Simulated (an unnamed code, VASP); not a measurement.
# Ta2CoO6 in two plane-wave programs

Wanted: the spread between two codes on one cell, functional and k mesh. The cell is taken from a series of VASP runs on this material, whose earlier steps may have relaxed, scaled or displaced it; both programs get it as it stands.

Method: plane waves, with VASP 6.6.1 beside it; band structure at LDA, DFT+U and single point at LDA, DFT+U, in the unnamed code.

### Step 1. Set-up

The structure is tetragonal, space group P4_2/mnm (No. 136). The conventional cell has a = 4.701 Å, b = 4.701 Å, c = 9.013 Å, α = 90.00°, β = 90.00°, γ = 90.00°. Nearest to Ta lie 6 O at 1.96 to 1.99 Å. Nearest to Co lie 6 O at 2.04 to 2.07 Å. Nearest to O lie 2 Ta at 1.99 Å and 1 Co at 2.04 Å. Nearest to O lie 2 Ta at 1.96 to 1.97 Å and 1 Co at 2.07 Å. Farther neighbours and most contacts between anions are not listed.

### Step 2. VASP: band structure, LDA, DFT+U

A single point gives forces, pressure and levels at one fixed geometry, so differences don't come from the geometry; what else differs is listed under the comparison.

Lines of VASP's logs that name or quote its potential files are left out.

Contents of INCAR:

```
SYSTEM = Ta2CoO6
PREC = Accurate
ENCUT = 520
EDIFF = 1E-06
NELM = 100
ISMEAR = 0
SIGMA = 0.05
LREAL = .FALSE.
ALGO = Normal
GGA = CA
NBANDS = 120
ISPIN = 2
MAGMOM = 0.026 0.026 0.026 0.026 2.689 2.689 0.029 0.029 0.029 0.029 0.035 0.035 0.035 0.035 0.035 0.035 0.035 0.035
LDAU = .TRUE.
LDAUTYPE = 2
LDAUL = -1 2 -1
LDAUU = 0 4 0
LDAUJ = 0 0 0
LDAUPRINT = 1
LASPH = .TRUE.
LMAXMIX = 4
LORBIT = 11
LWAVE = .FALSE.
LCHARG = .FALSE.
KPAR = 8
```

Contents of POSCAR:

```
Ta2CoO6
1.0
    4.7009886135      0.0000000000      0.0000000000
    0.0000000000      4.7009886135      0.0000000000
    0.0000000000      0.0000000000      9.0130363891
Ta Co O
4 2 12
Direct
    0.0000000000      0.0000000000      0.3307636341
    0.5000000000      0.5000000000      0.8307636341
    0.5000000000      0.5000000000      0.1692363659
    0.0000000000      0.0000000000      0.6692363659
    0.0000000000      0.0000000000      0.0000000000
    0.5000000000      0.5000000000      0.5000000000
    0.3074331901      0.3074331901      0.0000000000
    0.1925668099      0.8074331901      0.5000000000
    0.6925668099      0.6925668099      0.0000000000
    0.8074331901      0.1925668099      0.5000000000
    0.2966403633      0.2966403633      0.3267850621
    0.2033596367      0.7966403633      0.8267850621
    0.7033596367      0.7033596367      0.3267850621
    0.7966403633      0.2033596367      0.8267850621
    0.7966403633      0.2033596367      0.1732149379
    0.7033596367      0.7033596367      0.6732149379
    0.2033596367      0.7966403633      0.1732149379
    0.2966403633      0.2966403633      0.6732149379
```

Contents of KPOINTS:

```
Automatic mesh
0
Gamma
5 5 3
0 0 0
```

Contents of KPOINTS_OPT:

```
Line mode
12
Line-mode
Reciprocal
  0.00000000   0.00000000   0.00000000 GAMMA
  0.00000000   0.50000000   0.00000000 X

  0.00000000   0.50000000   0.00000000 X
  0.50000000   0.50000000   0.00000000 M

  0.50000000   0.50000000   0.00000000 M
  0.00000000   0.00000000   0.00000000 GAMMA

  0.00000000   0.00000000   0.00000000 GAMMA
  0.00000000   0.00000000   0.50000000 Z

  0.00000000   0.00000000   0.50000000 Z
  0.00000000   0.50000000   0.50000000 R

  0.00000000   0.50000000   0.50000000 R
  0.50000000   0.50000000   0.50000000 A

  0.50000000   0.50000000   0.50000000 A
  0.00000000   0.00000000   0.50000000 Z

  0.00000000   0.50000000   0.00000000 X
  0.00000000   0.50000000   0.50000000 R

  0.50000000   0.50000000   0.00000000 M
  0.50000000   0.50000000   0.50000000 A
```

The projector-augmented-wave data sets are Ta_pv, Co and O (LDA family, release 64).

Started as:

```sh
mpirun -np 8 vasp_std
```

Numbers of over 12 decimals in the logs are rounded to 6 here.

Output:

```text
[banner, memory and clock lines left out]
running    8 mpi-ranks, on    1 nodes
 distrk:  each k-point on    1 cores,    8 groups
 distr:  one band on    1 cores,    1 groups

 POSCAR found type information on POSCAR TaCoO
 POSCAR found :  3 types and      18 ions
|                                                                             |
|           W    W    AA    RRRRR   N    N  II  N    N   GGGG   !!!           |
|           W    W   A  A   R    R  NN   N  II  NN   N  G    G  !!!           |
|           W    W  A    A  R    R  N N  N  II  N N  N  G       !!!           |
|           W WW W  AAAAAA  RRRRR   N  N N  II  N  N N  G  GGG   !            |
|           WW  WW  A    A  R   R   N   NN  II  N   NN  G    G                |
|           W    W  A    A  R    R  N    N  II  N    N   GGGG   !!!           |
|                                                                             |
|     For optimal performance we recommend to set                             |
|       NCORE = 2 up to number-of-cores-per-socket                            |
|     NCORE specifies how many cores store one orbital (NPAR=cpu/NCORE).      |
|     This setting can greatly improve the performance of VASP for DFT.       |
|     The default, NCORE=1 might be grossly inefficient on modern             |
|     multi-core architectures or massively parallel machines. Do your        |
|     Unfortunately you need to use the default for GW and RPA                |
|     calculations (for HF NCORE is supported but not extensively tested      |
|     yet).                                                                   |
|                                                                             |

|                                                                             |
|               ----> ADVICE to this user running VASP <----                  |
|                                                                             |
|     You have a (more or less) 'large supercell' and for larger cells it     |
|     might be more efficient to use real-space projection operators.         |
|     Therefore, try LREAL= Auto in the INCAR file.                           |
|     Mind: For very accurate calculation, you might also keep the            |
|     reciprocal projection scheme (i.e. LREAL=.FALSE.).                      |
|                                                                             |

 LDA part: xc-table for (Slater(with rela. corr.)+CA(PZ))
 , standard interpolation
 POSCAR, INCAR and KPOINTS ok, starting setup
 FFT: planning ... GRIDC
 FFT: planning ... GRID_SOFT
 FFT: planning ... GRID
 WAVECAR not read
 entering main loop
       N       E                     dE             d eps       ncg     rms          rms(c)
DAV:   1     0.147227389160E+04    0.14723E+04   -0.60912E+04  5768   0.120E+03
DAV:   2    -0.199915250443E+02   -0.14923E+04   -0.13526E+04  6048   0.374E+02
DAV:   3    -0.199859311512E+03   -0.17987E+03   -0.16923E+03  6352   0.136E+02
DAV:   4    -0.206069479912E+03   -0.62102E+01   -0.61353E+01  6672   0.273E+01
DAV:   5    -0.206182620243E+03   -0.11314E+00   -0.11295E+00  8296   0.361E+00    0.785E+01
DAV:   6    -0.177420062513E+03    0.28763E+02   -0.78274E+01  8304   0.556E+01    0.445E+01
DAV:   7    -0.175917731133E+03    0.15023E+01   -0.21095E+01  7800   0.525E+01    0.309E+01
DAV:   8    -0.176336106787E+03   -0.41838E+00   -0.40282E+00  7688   0.891E+00    0.131E+01
DAV:   9    -0.176211002808E+03    0.12510E+00   -0.54822E-01  8200   0.871E+00    0.303E+00
DAV:  10    -0.176265310468E+03   -0.54308E-01   -0.29101E-01  7720   0.181E+00    0.789E-01
DAV:  11    -0.176271653846E+03   -0.63434E-02   -0.16574E-02  7336   0.888E-01    0.496E-01
DAV:  12    -0.176276190020E+03   -0.45362E-02   -0.32287E-03  7608   0.375E-01    0.230E-01
DAV:  13    -0.176277106627E+03   -0.91661E-03   -0.16494E-03  7520   0.273E-01    0.998E-02
DAV:  14    -0.176277321924E+03   -0.21530E-03   -0.39668E-04  7456   0.993E-02    0.538E-02
DAV:  15    -0.176277383288E+03   -0.61364E-04   -0.10193E-04  7232   0.504E-02    0.306E-02
DAV:  16    -0.176277391128E+03   -0.78399E-05   -0.16200E-05  7576   0.309E-02    0.140E-02
DAV:  17    -0.176277392434E+03   -0.13061E-05   -0.33479E-06  5968   0.846E-03    0.673E-03
DAV:  18    -0.176277392544E+03   -0.11038E-06   -0.67369E-07  3920   0.452E-03
   1 F= -.17627739E+03 E0= -.17627739E+03  d E =-.596547E-16  mag=     6.0000
 Start KPOINTS_OPT (optional k-point list driver)
k-point batch [1-12\108]
       N       E                     dE             ncg
DAV:   1     0.610848609514E+04   -0.10844E+05     5760
DAV:   2    -0.107465269724E+05   -0.16855E+05     6008
DAV:   3    -0.127259932390E+05   -0.19795E+04     6424
DAV:   4    -0.128004759046E+05   -0.74483E+02     6912
DAV:   5    -0.128017181205E+05   -0.12422E+01     8232
DAV:   6    -0.128017450811E+05   -0.26961E-01     6936
DAV:   7    -0.128017465535E+05   -0.14723E-02     8584
DAV:   8    -0.128017465652E+05   -0.11771E-04     6328
DAV:   9    -0.128017465654E+05   -0.15044E-06     5064
[...]
k-point batch [97-108\108]
       N       E                     dE             ncg
DAV:   1     0.621938673858E+04   -0.41902E+05     5760
DAV:   2    -0.107126263839E+05   -0.16932E+05     6032
DAV:   3    -0.127003506307E+05   -0.19877E+04     6384
DAV:   4    -0.127753823912E+05   -0.75032E+02     6720
DAV:   5    -0.127766248447E+05   -0.12425E+01     8200
DAV:   6    -0.127766487058E+05   -0.23861E-01     6784
DAV:   7    -0.127766498805E+05   -0.11747E-02     8392
DAV:   8    -0.127766498900E+05   -0.94697E-05     6312
DAV:   9    -0.127766498901E+05   -0.12379E-06     4872
```

Parts of OUTCAR (step 2):

```text
ion  position               nearest neighbor table
   1  0.000  0.000  0.331-  15 1.96  17 1.96  11 1.97  13 1.97   8 1.99  10 1.99   5 2.98   4 3.05

  LATTYP: Found a simple tetragonal cell.
 ALAT       =     4.7009886135
 C/A-ratio  =     1.9172640332

 Subroutine GETGRP returns: Found 16 space group operations
 (whereof  8 operations were pure point group operations)

The static configuration has the point symmetry D_2h.
 The point group associated with its full space group is D_4h.

 Found     12 irreducible k-points:

   k-points           NKPTS =     12   k-points in BZ     NKDIM =     12   number of bands    NBANDS=    120

   dimension x,y,z NGX =    36 NGY =   36 NGZ =   70
   dimension x,y,z NGXF=    72 NGYF=   72 NGZF=  140

   ENCUT  =  520.0 eV  38.22 Ry    6.18 a.u.   8.74  8.74 16.76*2*pi/ulx,y,z

   NELECT =     134.0000    total number of electrons

 k-points in reciprocal lattice and weights: Automatic mesh
   0.00000000  0.00000000  0.00000000       0.013
   0.20000000  0.00000000  0.00000000       0.053
   0.40000000  0.00000000  0.00000000       0.053
   0.20000000  0.20000000  0.00000000       0.053
   0.40000000  0.20000000  0.00000000       0.107
   0.40000000  0.40000000  0.00000000       0.053
   0.00000000  0.00000000  0.33333333       0.027
   0.20000000  0.00000000  0.33333333       0.107
   0.40000000  0.00000000  0.33333333       0.107
   0.20000000  0.20000000  0.33333333       0.107
   0.40000000  0.20000000  0.33333333       0.213
   0.40000000  0.40000000  0.33333333       0.107

atom =   5  type =  2  l = 2

 onsite density matrix

spin component  1

  0.9931  0.0000 -0.0266  0.0000 -0.0000
  0.0000  0.9924  0.0000 -0.0244  0.0000
 -0.0266  0.0000  0.9839  0.0000 -0.0000
  0.0000 -0.0244  0.0000  0.9924  0.0000
 -0.0000  0.0000 -0.0000  0.0000  0.9697

spin component  2

  0.5934  0.0000  0.3935  0.0000  0.0000
  0.0000  0.5597  0.0000  0.3985  0.0000
  0.3935  0.0000  0.5031  0.0000  0.0000
  0.0000  0.3985  0.0000  0.5597  0.0000
  0.0000  0.0000  0.0000  0.0000  0.0438

 occupancies and eigenvectors

  o =  0.0438  v =  0.0000  0.0000  0.0000  0.0000  0.0000  0.0000  0.0000 -0.0000 -0.0000  1.0000      0.0000  0.0000  0.0000  0.0000  0.0000  0.0000  0.0000  0.0000  0.0000  0.0000
  o =  0.1522  v =  0.0000  0.0000  0.0000  0.0000  0.0000 -0.6656  0.0000  0.7463 -0.0000  0.0000      0.0000  0.0000  0.0000  0.0000  0.0000  0.0000  0.0000  0.0000  0.0000  0.0000
  o =  0.1613  v =  0.0000  0.0000  0.0000  0.0000  0.0000  0.0000  0.7071 -0.0000 -0.7071 -0.0000      0.0000  0.0000  0.0000  0.0000  0.0000  0.0000  0.0000  0.0000  0.0000  0.0000
  o =  0.9444  v =  0.0000  0.0000  0.0000  0.0000  0.0000 -0.7463 -0.0000 -0.6656 -0.0000 -0.0000      0.0000  0.0000  0.0000  0.0000  0.0000  0.0000  0.0000  0.0000  0.0000  0.0000
  o =  0.9582  v =  0.0000  0.0000  0.0000  0.0000  0.0000 -0.0000  0.7071 -0.0000  0.7071 -0.0000      0.0000  0.0000  0.0000  0.0000  0.0000  0.0000  0.0000  0.0000  0.0000  0.0000
  o =  0.9615  v = -0.6444 -0.0000 -0.7647  0.0000 -0.0000  0.0000  0.0000  0.0000  0.0000  0.0000      0.0000  0.0000  0.0000  0.0000  0.0000  0.0000  0.0000  0.0000  0.0000  0.0000
  o =  0.9680  v =  0.0000 -0.7071  0.0000 -0.7071  0.0000  0.0000  0.0000  0.0000  0.0000  0.0000      0.0000  0.0000  0.0000  0.0000  0.0000  0.0000  0.0000  0.0000  0.0000  0.0000
  o =  0.9697  v = -0.0000  0.0000 -0.0000  0.0000  1.0000  0.0000  0.0000  0.0000  0.0000  0.0000      0.0000  0.0000  0.0000  0.0000  0.0000  0.0000  0.0000  0.0000  0.0000  0.0000
  o =  1.0155  v = -0.7647 -0.0000  0.6444  0.0000 -0.0000  0.0000  0.0000  0.0000  0.0000  0.0000      0.0000  0.0000  0.0000  0.0000  0.0000  0.0000  0.0000  0.0000  0.0000  0.0000
  o =  1.0168  v =  0.0000 -0.7071  0.0000  0.7071  0.0000  0.0000  0.0000  0.0000  0.0000  0.0000      0.0000  0.0000  0.0000  0.0000  0.0000  0.0000  0.0000  0.0000  0.0000  0.0000

atom =   6  type =  2  l = 2

 onsite density matrix

spin component  1

  0.9931  0.0000  0.0266  0.0000  0.0000
  0.0000  0.9924  0.0000  0.0244  0.0000
  0.0266  0.0000  0.9839  0.0000  0.0000
  0.0000  0.0244  0.0000  0.9924  0.0000
  0.0000  0.0000  0.0000  0.0000  0.9697

spin component  2

  0.5934  0.0000 -0.3935  0.0000 -0.0000
  0.0000  0.5597  0.0000 -0.3985  0.0000
 -0.3935  0.0000  0.5031  0.0000 -0.0000
  0.0000 -0.3985  0.0000  0.5597  0.0000
 -0.0000  0.0000 -0.0000  0.0000  0.0438

 occupancies and eigenvectors

  o =  0.0438  v =  0.0000  0.0000  0.0000  0.0000  0.0000 -0.0000  0.0000 -0.0000  0.0000 -1.0000      0.0000  0.0000  0.0000  0.0000  0.0000  0.0000  0.0000  0.0000  0.0000  0.0000
  o =  0.1522  v =  0.0000  0.0000  0.0000  0.0000  0.0000 -0.6656  0.0000 -0.7463  0.0000  0.0000      0.0000  0.0000  0.0000  0.0000  0.0000  0.0000  0.0000  0.0000  0.0000  0.0000
  o =  0.1613  v =  0.0000  0.0000  0.0000  0.0000  0.0000  0.0000  0.7071  0.0000  0.7071  0.0000      0.0000  0.0000  0.0000  0.0000  0.0000  0.0000  0.0000  0.0000  0.0000  0.0000
[...]
67       2.1999      1.00000
     68       2.8802      1.00000
     69       3.1876      1.00000
     70       3.1876      1.00000
     71       5.9187      0.00000
     72       6.1210      0.00000
     73       6.8013      0.00000
     74       6.8832      0.00000
     75       7.0406      0.00000
    ...

 k-point     2 :       0.2000    0.0000    0.0000
  band No.  band energies     occupation
    ...
     66       2.1896      1.00000
     67       2.7163      1.00000
     68       2.8509      1.00000
     69       2.8968      1.00000
     70       3.0463      1.00000
     71       5.9140      0.00000
     72       6.2454      0.00000
     73       6.7007      0.00000
     74       6.9356      0.00000
     75       7.0646      0.00000
    ...

 k-point     3 :       0.4000    0.0000    0.0000
  band No.  band energies     occupation
    ...
     66       2.2830      1.00000
     67       2.7780      1.00000
     68       2.8083      1.00000
     69       2.8293      1.00000
     70       3.1013      1.00000
     71       6.0777      0.00000
     72       6.4605      0.00000
     73       6.4853      0.00000
     74       6.6667      0.00000
     75       7.0600      0.00000
    ...

 k-point     4 :       0.2000    0.2000    0.0000
  band No.  band energies     occupation
    ...
     66       2.1801      1.00000
     67       2.5584      1.00000
     68       2.7590      1.00000
     69       2.8894      1.00000
     70       3.0045      1.00000
     71       6.0372      0.00000
     72       6.3645      0.00000
     73       6.7537      0.00000
     74       6.8426      0.00000
     75       7.0152      0.00000
    ...

 k-point     5 :       0.4000    0.2000    0.0000
  band No.  band energies     occupation
    ...
     66       2.1388      1.00000
     67       2.6151      1.00000
     68       2.8683      1.00000
     69       2.9571      1.00000
     70       2.9856      1.00000
     71       6.2925      0.00000
     72       6.5445      0.00000
     73       6.5676      0.00000
     74       6.7805      0.00000
     75       7.0182      0.00000
    ...

 k-point     6 :       0.4000    0.4000    0.0000
  band No.  band energies     occupation
    ...
     66       2.1814      1.00000
     67       2.2526      1.00000
     68       2.5474      1.00000
     69       3.0592      1.00000
     70       3.0949      1.00000
     71       6.7062      0.00000
     72       6.7391      0.00000
     73       6.8209      0.00000
     74       7.0084      0.00000
     75       7.0216      0.00000
    ...

 spin component 2
 k-point     1 :       0.0000    0.0000    0.0000
  band No.  band energies     occupation
    ...
     60       2.6127      1.00000
     61       2.7731      1.00000
     62       2.9149      1.00000
     63       3.1163      1.00000
     64       3.1163      1.00000
     65       5.7857      0.00000
     66       5.9382      0.00000
     67       6.0490      0.00000
     68       6.0572      0.00000
     69       6.0847      0.00000
    ...

  Total       -0.0074559     -0.0074559     -0.0546577      0.0000000      0.0000000      0.0000000
  in kB       -0.0599740     -0.0599740     -0.4396557      0.0000000      0.0000000      0.0000000
  external PRESSURE =      -0.1865346 kB  Pullay stress =       0.0000000 kB

  energy-cutoff  :      520.00
  volume of cell :      199.18
      direct lattice vectors                 reciprocal lattice vectors
     4.700988613  0.000000000  0.000000000     0.212721213  0.000000000  0.000000000
     0.000000000  4.700988613  0.000000000     0.000000000  0.212721213  0.000000000
     0.000000000  0.000000000  9.013036389     0.000000000  0.000000000  0.110950401

 POSITION                                       TOTAL-FORCE (eV/Angst)
 -----------------------------------------------------------------------------------
      0.00000      0.00000      2.98118         0.000000     -0.000000     -0.001832
      2.35049      2.35049      7.48770         0.000000     -0.000000     -0.001832
      2.35049      2.35049      1.52533         0.000000     -0.000000      0.001832
      0.00000      0.00000      6.03185         0.000000     -0.000000      0.001832
      0.00000      0.00000      0.00000         0.000000     -0.000000      0.000000
      2.35049      2.35049      4.50652         0.000000     -0.000000      0.000000
      1.44524      1.44524      0.00000         0.002625      0.002625      0.000000
      0.90525      3.79573      4.50652        -0.002625      0.002625      0.000000
      3.25575      3.25575      0.00000        -0.002625     -0.002625      0.000000
      3.79573      0.90525      4.50652         0.002625     -0.002625      0.000000
      1.39450      1.39450      2.94533        -0.001665     -0.001665     -0.003080
      0.95599      3.74500      7.45184         0.001665     -0.001665     -0.003080
      3.30649      3.30649      2.94533         0.001665      0.001665     -0.003080
      3.74500      0.95599      7.45184        -0.001665      0.001665     -0.003080
      3.74500      0.95599      1.56119        -0.001665      0.001665      0.003080
      3.30649      3.30649      6.06771         0.001665      0.001665      0.003080
      0.95599      3.74500      1.56119         0.001665     -0.001665      0.003080
      1.39450      1.39450      6.06771        -0.001665     -0.001665      0.003080
 -----------------------------------------------------------------------------------
    total drift:                               -0.000000      0.000000     -0.000000

  FREE ENERGIE OF THE ION-ELECTRON SYSTEM (eV)
  ---------------------------------------------------
  free  energy   TOTEN  =      -176.2773925441 eV

  energy  without entropy=     -176.2773925441  energy(sigma->0) =     -176.27739254

 total charge
# of ion       s       p       d       tot
------------------------------------------
    1        0.364   6.380   2.132   8.876
    2        0.364   6.380   2.132   8.876
    3        0.364   6.380   2.132   8.876
    4        0.364   6.380   2.132   8.876
    5        0.310   0.418   7.164   7.892
    6        0.310   0.418   7.164   7.892
    7        1.555   3.502   0.000   5.058
    8        1.555   3.502   0.000   5.058
    9        1.555   3.502   0.000   5.058
   10        1.555   3.502   0.000   5.058
   11        1.555   3.524   0.000   5.079
   12        1.555   3.524   0.000   5.079
   13        1.555   3.524   0.000   5.079
   14        1.555   3.524   0.000   5.079
   15        1.555   3.524   0.000   5.079
   16        1.555   3.524   0.000   5.079
   17        1.555   3.524   0.000   5.079
   18        1.555   3.524   0.000   5.079
--------------------------------------------------
tot         20.735  68.561  22.855 112.152

 magnetization (x)
# of ion       s       p       d       tot
------------------------------------------
    1        0.000   0.001   0.024   0.026
    2        0.000   0.001   0.024   0.026
    3        0.000   0.001   0.024   0.026
    4        0.000   0.001   0.024   0.026
    5        0.009   0.011   2.669   2.689
    6        0.009   0.011   2.669   2.689
    7        0.004   0.025   0.000   0.029
    8        0.004   0.025   0.000   0.029
    9        0.004   0.025   0.000   0.029
   10        0.004   0.025   0.000   0.029
   11        0.004   0.032   0.000   0.035
   12        0.004   0.032   0.000   0.035
   13        0.004   0.032   0.000   0.035
   14        0.004   0.032   0.000   0.035
   15        0.004   0.032   0.000   0.035
   16        0.004   0.032   0.000   0.035
   17        0.004   0.032   0.000   0.035
   18        0.004   0.032   0.000   0.035
--------------------------------------------------
tot          0.066   0.379   5.435   5.881

[... 5 further parts left out ...]
```

Spin-orbit coupling is off here; with elements this heavy it splits and shifts levels by tenths of an eV or more. Direct gaps are counted within one spin.

(Part 1 of 3 ends here.)

[Lines on the potential files, build, host, timing and source positions are cut from VASP's logs without a mark.]

[Logs are printed without paths, hosts, clocks, repeated set-up lines and the standing remarks that a program may print on its own settings, such as how far it seeks lower states.]

[Hosts, paths, dates, database ids (printed as entryN), source tags and the programs' standing remarks are cut or masked in the printed files.]
